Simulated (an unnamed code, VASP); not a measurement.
# Cross-check of CaSe between VASP and the unnamed code, part 2 of 2

One calculation is typed for both programs; each brings its own data sets and cutoff. How far apart do they land? The cell is a member of a volume series, scaled by 1.02 from a relaxed one, so a pressure remains.

VASP 6.6.1 and the unnamed code.

So far. Step 2 (unnamed code: single point, PBEsol, volume scaled by 1.02): The run ends at a pressure of -1.16 GPa.

### 6. The unnamed code: single point, PBEsol, volume scaled by 0.985

Level of this step: the unnamed code beside VASP: Kohn-Sham DFT, plane waves, PBEsol (unnamed code).

The same cell, functional, mesh and smearing now go to the unnamed code, which takes its cutoff from its data sets.

The cell is a member of a volume series, scaled by 0.985 from a relaxed one, so a pressure remains.

Input file input.yaml:

```yaml
crystal:
  lattice:
    - [0.0, 2.92291322, 2.92291322]
    - [2.92291322, 0.0, 2.92291322]
    - [2.92291322, 2.92291322, 0.0]
  atoms:
    - { symbol: Ca, position: [0.0, 0.0, 0.0] }
    - { symbol: Se, position: [0.5, 0.5, 0.5] }
hamiltonian:
  xc: pbesol
  pseudopotentials: { kind: paw }
kpoints:
  mp_grid: { grid: [10, 10, 10] }
scf:
  occupations: { method: gaussian, width: 0.05 }
  n_extra_bands: 4
output:
  forces: true
  stress: true
  eigenvalues: true
  write_density: true
  write_potential: true
  elf: true
  volumetric_format: npy
```

On the command line:

```bash
dft run input.yaml --threads 2 --pin off --max-ram 4608MiB --backend cpu --events-out ev --progress --plain --runs-dir out
```

Numbers of over 12 decimals in the logs are rounded to 6 here.

The program printed:

```text
[...]
Crystal: 2 atoms, lattice volume = 49.943 Å³
Basis set: ecut = 420 eV, 941 PW (Γ), exchange–correlation on 60×60×60 points (8 copies of the dense FFT grid, shifted against one another)
Bands: 17, of which v1, the nominal top of the filled ones, is band 13 counted from 1 (12 counted from 0)
Symmetry: 48 space group operations
[...]
k-points: 47 of 1000
[...]
--- Band table (eV; the first three rows and the last of 47) ---
  k-point 0: bands = [... 9 lower, -4.5657, 7.3854, 7.3854, 7.3854, 10.7634, 11.0251, 11.0251, 11.0251]
  k-point 1: bands = [... 9 lower, -4.4991, 6.8197, 7.2098, 7.2098, 10.9460, 11.1748, 11.1748, 11.4732]
  k-point 2: bands = [... 9 lower, -4.3187, 5.7767, 6.8278, 6.8278, 10.9804, 11.5494, 11.5494, 12.6886]
  k-point 46: bands = [... 9 lower, -3.8471, 5.0908, 5.5333, 5.6773, 11.0695, 12.4128, 12.6626, 13.2785]
[key lines of the parts left out:]
SCF converged after 6 iterations
Free energy (F): -7222.038946 eV
Fermi energy:    8.309867 eV
P = ⅓ Tr σ = 0.6147 GPa (6.147 kbar)
```

Elapsed: 1.6 s, on 2 threads of Arm Neoverse V1, shared host; peak memory 0.39 GiB; 3 s of CPU time.

The run ends at a pressure of 0.61 GPa.

### 7. Comparison

The two programs side by side:

```csv
quantity,unnamed code,VASP,difference
pressure (GPa),0.61,0.81,-0.20
gap on the k mesh (eV),1.849,1.835,+0.014
```

A gap on the mesh is an upper bound, since the band edges may lie between its points.

### 8. The unnamed code: single point, PBEsol, volume scaled by 1.05

With cell and atoms fixed, the geometry can't cause a difference; cores, projectors, grids and the points listed under the comparison can. The cell compared in this pair holds 53.24 Å³, against 49.94 Å³ for the pair before.

The cell is a member of a volume series, scaled by 1.05 from a relaxed one, so a pressure remains.

Changes to input.yaml since step 6:

```diff
@@ -2,5 +2,5 @@
   lattice:
-    - [0.0, 2.92291322, 2.92291322]
-    - [2.92291322, 0.0, 2.92291322]
-    - [2.92291322, 2.92291322, 0.0]
+    - [0.0, 2.98584284, 2.98584284]
+    - [2.98584284, 0.0, 2.98584284]
+    - [2.98584284, 2.98584284, 0.0]
   atoms:
```

The program printed:

```text
[...]
Crystal: 2 atoms, lattice volume = 53.239 Å³
Basis set: ecut = 420 eV, 1037 PW (Γ), exchange–correlation on 60×60×60 points (8 copies of the dense FFT grid, shifted against one another)
Bands: 17, of which v1, the nominal top of the filled ones, is band 13 counted from 1 (12 counted from 0)
Symmetry: 48 space group operations
[...]
k-points: 47 of 1000
[...]
--- Band table (eV; the first three rows and the last of 47) ---
  k-point 0: bands = [... 9 lower, -5.0819, 6.6460, 6.6460, 6.6460, 9.6817, 10.3137, 10.3137, 10.3137]
  k-point 1: bands = [... 9 lower, -5.0255, 6.1112, 6.4932, 6.4932, 10.0541, 10.4504, 10.4504, 10.5455]
  k-point 2: bands = [... 9 lower, -4.8731, 5.1367, 6.1554, 6.1554, 10.1860, 10.7946, 10.7946, 11.6095]
  k-point 46: bands = [... 9 lower, -4.4588, 4.5061, 4.9283, 5.0732, 10.3333, 11.5687, 11.7460, 12.2974]
[key lines of the parts left out:]
SCF converged after 6 iterations
Free energy (F): -7222.018360 eV
Fermi energy:    7.649390 eV
P = ⅓ Tr σ = -2.4460 GPa (-24.460 kbar)
```

Run time: 4.7 s. Hardware: 2 threads; peak memory 0.4 GiB; 3.8 s of CPU time.

The run ends at a pressure of -2.45 GPa.

### 9. VASP: single point, PBEsol, volume scaled by 1.05

The same cell, functional, mesh and smearing now go to VASP, with its own data sets and cutoff.

The input asks for a relaxation, which ended at its first step since no free force or stress exceeded the threshold; so it serves as a single point.

Input file INCAR:

```
SYSTEM = CaSe
PREC = Accurate
ENCUT = 400
EDIFF = 1E-08
NELM = 100
ISMEAR = 0
SIGMA = 0.05
LREAL = .FALSE.
ALGO = Normal
GGA = PS
NBANDS = 14
LORBIT = 11
LWAVE = .FALSE.
LCHARG = .FALSE.
KPAR = 16
IBRION = 2
NSW = 30
ISIF = 4
EDIFFG = -0.002
```

Input file POSCAR:

```
CaSe
1.0
    0.0000000000      2.9858428389      2.9858428389
    2.9858428389      0.0000000000      2.9858428389
    2.9858428389      2.9858428389      0.0000000000
Ca Se
1 1
Direct
    0.0000000000      0.0000000000      0.0000000000
    0.5000000000      0.5000000000      0.5000000000
```

Input file KPOINTS:

```
Automatic mesh
0
Gamma
10 10 10
0 0 0
```

PAW data sets: Ca_sv and Se (PBE family, release 64).

On the command line:

```bash
mpirun -np 16 vasp_std
```

The program printed:

```text
[... set-up lines as in an earlier step ...]
 entering main loop
       N       E                     dE             d eps       ncg     rms          rms(c)
DAV:   1     0.887306698393E+02    0.88731E+02   -0.64965E+03  1316   0.855E+02
DAV:   2    -0.624744944466E+01   -0.94978E+02   -0.90463E+02  1630   0.229E+02
DAV:   3    -0.100175952305E+02   -0.37701E+01   -0.37381E+01  1812   0.435E+01
DAV:   4    -0.102073508551E+02   -0.18976E+00   -0.18969E+00  1798   0.883E+00
[...]
DAV:  14    -0.100547449211E+02   -0.17097E-07   -0.93597E-09  1278   0.736E-04    0.810E-04
DAV:  15    -0.100547449542E+02   -0.33102E-07   -0.54525E-09   754   0.611E-04    0.289E-04
DAV:  16    -0.100547449592E+02   -0.50627E-08   -0.14598E-09   676   0.235E-04
   1 F= -.10054745E+02 E0= -.10054745E+02  d E =-.100547E+02
[...]
reached required accuracy - stopping structural energy minimisation
```

OUTCAR, selected parts (step 9):

```text
  Total       -0.7621536     -0.7621536     -0.7621536     -0.0000000      0.0000000      0.0000000
  in kB      -22.9362408    -22.9362408    -22.9362408     -0.0000000      0.0000000      0.0000000
  external PRESSURE =     -22.9362408 kB  Pullay stress =       0.0000000 kB

 POSITION                                       TOTAL-FORCE (eV/Angst)
 -----------------------------------------------------------------------------------
      0.00000      0.00000      0.00000        -0.000000      0.000000     -0.000000
      2.98584      2.98584      2.98584         0.000000     -0.000000      0.000000
 -----------------------------------------------------------------------------------
    total drift:                                0.000000      0.000000      0.000000

  FREE ENERGIE OF THE ION-ELECTRON SYSTEM (eV)
  ---------------------------------------------------
  free  energy   TOTEN  =       -10.0547449592 eV

  energy  without entropy=      -10.0547449592  energy(sigma->0) =      -10.05474496

[... 2 parts as in an earlier step ...]

[... 2 further parts left out ...]
[key lines of the parts left out:]
E-fermi :   2.3629
```

### 10. Differences

Both answers:

```csv
quantity,unnamed code,VASP,difference
pressure (GPa),-2.45,-2.29,-0.15
gap on the k mesh (eV),2.007,1.995,+0.012
```

A gap on the mesh is an upper bound, since the band edges may lie between its points.

### 11. What came out

- difference in gap on the k mesh (single point, PBEsol, volume scaled by 1.02): 0.013 eV
- difference in gap on the k mesh (single point, PBEsol, volume scaled by 0.985): 0.014 eV
- difference in gap on the k mesh (single point, PBEsol, volume scaled by 1.05): 0.012 eV

What this shows: The difference in gap on the k mesh is 0.014 eV (single point, PBEsol, volume scaled by 0.985), within the 0.08 eV picked in this series as the mark of a large difference. How closely two codes agree says nothing of how well the functional describes the real material.

[Lines on the potential files, build, host, timing and source positions are cut from VASP's logs without a mark.]

[Logs are printed without paths, hosts, clocks, repeated set-up lines and the standing remarks that a program may print on its own settings, such as how far it seeks lower states.]

[Hosts, paths, dates, database ids (printed as entryN), source tags and the programs' standing remarks are cut or masked in the printed files.]
